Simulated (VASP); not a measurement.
# MnPt3 (Pm-3m) in VASP: a series of runs

Runs on MnPt3. Level: PBEsol. Tasks: single point.

Program: VASP 6.6.1. These are calculated values, not measurements. Logs are shortened: lines on timing, memory, paths and dates and some standing lists are left out, and cuts for length are marked.

## Step 1: The cell of the first run

Symmetry: Pm-3m, No. 221, cubic system. The conventional cell has a = 3.528 Å, b = 3.528 Å, c = 3.528 Å, α = 90.00°, β = 90.00°, γ = 90.00°. Mn (site symmetry m-3m) has 12 Pt at 2.49 Å within 3.3 Å. Within 3.3 Å of Pt (site symmetry 4/mmm) lie 4 Mn at 2.49 Å and 8 Pt at 2.49 Å.

## Step 2: Single point, PBEsol, collinear spin, ferromagnetic start (10.97 Å³/atom)

Contents of INCAR:

```
PREC = Accurate
ENCUT = 520
EDIFF = 1E-6
ISMEAR = -1
SIGMA = 0.08
LREAL = F
LASPH = T
NELM = 150
ALGO = Normal
ISIF = 2
LWAVE = F
LCHARG = F
ISPIN = 2
MAGMOM = 4 0 0 0
LORBIT = 11
LMAXMIX = 4
GGA = PS
NBANDS = 34
```

Contents of KPOINTS:

```
regular mesh
0
Gamma
  8 8 8
```

Contents of POSCAR:

```
MnPt3
1.0
    3.5275662616      0.0000000000      0.0000000000
    0.0000000000      3.5275662616      0.0000000000
    0.0000000000      0.0000000000      3.5275662616
Mn Pt
1 3
Direct
    0.0000000000      0.0000000000      0.0000000000
    0.0000000000      0.5000000000      0.5000000000
    0.5000000000      0.0000000000      0.5000000000
    0.5000000000      0.5000000000      0.0000000000
```

Potentials or basis: VASP PAW PBE potentials, release 64 (Mn_pv, Pt).

The run is started by

```console
$ cat potpaw_PBE.64/Mn_pv/POTCAR potpaw_PBE.64/Pt/POTCAR > POTCAR
$ mpirun -np 1 vasp_std > vasp.out
```

OUTCAR:

```text
PREC = Accurate
   ENCUT = 520
   EDIFF = 1E-6
   ISMEAR = -1
   LREAL = F
   LASPH = T
   NELM = 150
   ISIF = 2
   ISPIN = 2
   LORBIT = 11
   GGA = PS

 ion  position               nearest neighbor table
   1  0.000  0.000  0.000-   2 2.49   3 2.49   4 2.49   2 2.49   3 2.49   2 2.49   4 2.49   2 2.49
                             3 2.49   4 2.49   3 2.49   4 2.49
   2  0.000  0.500  0.500-   1 2.49   3 2.49   4 2.49   1 2.49   4 2.49   1 2.49   3 2.49   1 2.49
                             3 2.49   4 2.49   4 2.49   3 2.49
   3  0.500  0.000  0.500-   1 2.49   2 2.49   4 2.49   1 2.49   4 2.49   2 2.49   4 2.49   4 2.49
                             1 2.49   2 2.49   1 2.49   2 2.49
   4  0.500  0.500  0.000-   1 2.49   2 2.49   3 2.49   2 2.49   3 2.49   1 2.49   3 2.49   3 2.49
                             1 2.49   2 2.49   2 2.49   1 2.49

  LATTYP: Found a simple cubic cell.
 ALAT       =     3.5275662616

  Lattice vectors:

 A1 = (   3.5275662616,   0.0000000000,   0.0000000000)
 A2 = (   0.0000000000,   3.5275662616,   0.0000000000)
 A3 = (   0.0000000000,   0.0000000000,   3.5275662616)

Analysis of symmetry for initial positions (statically):
=====================================================================
 Subroutine PRICEL returns:
 Original cell was already a primitive cell.

 Routine SETGRP: Setting up the symmetry group for a
 simple cubic supercell.

 Subroutine GETGRP returns: Found 48 space group operations
 (whereof 48 operations were pure point group operations)
 out of a pool of 48 trial point group operations.

The static configuration has the point symmetry O_h .

Analysis of symmetry for dynamics (positions and initial velocities):
=====================================================================
 Subroutine PRICEL returns:
 Original cell was already a primitive cell.

 Routine SETGRP: Setting up the symmetry group for a
 simple cubic supercell.

 Subroutine GETGRP returns: Found 48 space group operations
 (whereof 48 operations were pure point group operations)
 out of a pool of 48 trial point group operations.

The dynamic configuration has the point symmetry O_h .

Analysis of structural, dynamic, and magnetic symmetry:
=====================================================================
 Subroutine PRICEL returns:
 Original cell was already a primitive cell.

 Routine SETGRP: Setting up the symmetry group for a
 simple cubic supercell.

 Subroutine GETGRP returns: Found 48 space group operations
 (whereof 48 operations were pure point group operations)
[... 135 lines left out ...]
   LEPSILON=     F    determine dielectric tensor
   LRPA    =     F    only Hartree local field effects (RPA)
 spin polarized calculation
  energy-cutoff  :      520.00
  volume of cell :       43.90
 maximum number of plane-waves:      1213
 NGX is ok and might be reduce to    28
   NGX = 13   NGY = 13   NGZ = 13

 number of electron      43.0000035 magnetization       0.0000267

 number of electron      43.0000035 magnetization      -0.0026439

 Free energy of the ion-electron system (eV)
  ---------------------------------------------------
  ext. energy  EPLUGINS =         0.00000000
  ---------------------------------------------------
  free energy    TOTEN  =       -26.94640231 eV

  energy without entropy =      -26.84221234  energy(sigma->0) =      -26.89430732

 E-fermi :  16.4947     XC(G=0): -15.2233

 val. band max:       16.4877065261   @ k =   0.3750   0.3750   0.3750
 cond. band min:      16.5109305677   @ k =   0.2500   0.0000   0.0000
 fundamental gap:      0.0232240416
 Fermi energy:        16.4946973978

 spin component 1

 k-point     1 :       0.0000    0.0000    0.0000
  band No.  band energies     occupation
      1     -31.5492      1.00000
      2     -31.5492      1.00000
      3     -31.5492      1.00000
      4       3.1607      1.00000
      5       5.4780      1.00000
      6       6.7432      1.00000
[... 853 lines left out ...]
     32      32.0345      0.00000
     33      32.4643      0.00000

 [... further k-points ...]

 spin component 2

 k-point     1 :       0.0000    0.0000    0.0000
  band No.  band energies     occupation
      1     -31.5516      1.00000
      2     -31.5516      1.00000
      3     -31.5516      1.00000
      4       3.1607      1.00000
      5       5.4779      1.00000
      6       6.7431      1.00000
[... 853 lines left out ...]
     32      32.0341      0.00000
     33      32.4641      0.00000

 [... further k-points ...]

 [bands above 33 left out]

------------------------ aborting loop because EDIFF is reached ----------------------------------------

  FORCE on cell =-STRESS in cart. coord.  units (eV):
  Direction    XX          YY          ZZ          XY          YZ          ZX
  --------------------------------------------------------------------------------------
  -------------------------------------------------------------------------------------
  Total       34.9292208     34.9292208     34.9292208     -0.0000000     -0.0000000      0.0000000
  in kB     1274.8935939   1274.8935939   1274.8935939     -0.0000000     -0.0000000      0.0000000
  external PRESSURE =    1274.8935939 kB  Pullay stress =       0.0000000 kB

 VOLUME and BASIS-vectors are now :
 -----------------------------------------------------------------------------
  energy-cutoff  :      520.00
  volume of cell :       43.90
      direct lattice vectors                 reciprocal lattice vectors
     3.527566262  0.000000000  0.000000000     0.283481564  0.000000000  0.000000000
     0.000000000  3.527566262  0.000000000     0.000000000  0.283481564  0.000000000
     0.000000000  0.000000000  3.527566262     0.000000000  0.000000000  0.283481564

 POSITION                                       TOTAL-FORCE (eV/Angst)
 -----------------------------------------------------------------------------------
      0.00000      0.00000      0.00000         0.000000      0.000000      0.000000
      0.00000      1.76378      1.76378         0.000000      0.000000      0.000000
      1.76378      0.00000      1.76378         0.000000      0.000000      0.000000
      1.76378      1.76378      0.00000         0.000000      0.000000      0.000000
 -----------------------------------------------------------------------------------
    total drift:                               -0.000000      0.000000      0.000000

  FREE ENERGIE OF THE ION-ELECTRON SYSTEM (eV)
  ---------------------------------------------------
  free  energy   TOTEN  =       -26.9464023104 eV

  energy  without entropy=      -26.8422123356  energy(sigma->0) =      -26.89430732

 total charge

# of ion       s       p       d       tot
------------------------------------------
    1        0.396   6.441   5.412  12.249
    2        0.863   1.119   8.329  10.310
    3        0.863   1.119   8.329  10.310
    4        0.863   1.119   8.329  10.310
--------------------------------------------------
tot          2.984   9.796  30.398  43.178

 magnetization (x)

# of ion       s       p       d       tot
------------------------------------------
    1       -0.000  -0.000  -0.002  -0.002
    2        0.000   0.000  -0.000  -0.000
    3        0.000   0.000  -0.000  -0.000
    4        0.000   0.000  -0.000  -0.000
--------------------------------------------------
tot          0.000   0.000  -0.003  -0.003
```

OSZICAR:

```text
N       E                     dE             d eps       ncg     rms          rms(c)
DAV:   1     0.398762227717E+03    0.39876E+03   -0.21530E+04  4800   0.143E+03
DAV:   2    -0.911645858135E+01   -0.40788E+03   -0.38312E+03  4852   0.390E+02
[... 18 lines left out ...]
DAV:  21    -0.269465135918E+02    0.54841E-04   -0.16071E-03  5202   0.270E-01    0.191E-01
DAV:  22    -0.269464274638E+02    0.86128E-04   -0.47092E-04  5716   0.128E-01    0.100E-01
DAV:  23    -0.269464189899E+02    0.84738E-05   -0.25071E-05  5480   0.282E-02    0.771E-02
DAV:  24    -0.269464027383E+02    0.16252E-04   -0.85088E-05  5446   0.557E-02    0.269E-02
DAV:  25    -0.269464023061E+02    0.43223E-06   -0.27713E-05  5238   0.332E-02    0.129E-02
DAV:  26    -0.269464023104E+02   -0.42628E-08   -0.29565E-06  3280   0.992E-03
   1 F= -.26946402E+02 E0= -.26894307E+02  d E =-.104190E+00  mag=    -0.0003
```

It took 2.4 min on 1 thread of Intel Xeon Platinum 8259CL at 2.50GHz (Skylake/Cascade Lake), shared host; peak memory 0.23 GiB.

Results:

```yaml
Free_energy: -26.9464 eV
Pressure: 127.5 GPa
Net_moment: 0.00 μB per cell
```

Caveat: the cell stands under pressure; the moments typed at the start vanished in this run; the PAW data sets were made with another functional, which shifts forces and pressure a little; spin-orbit coupling is left out, which moves the levels of the heavy elements.

[end of part 1 of 3]
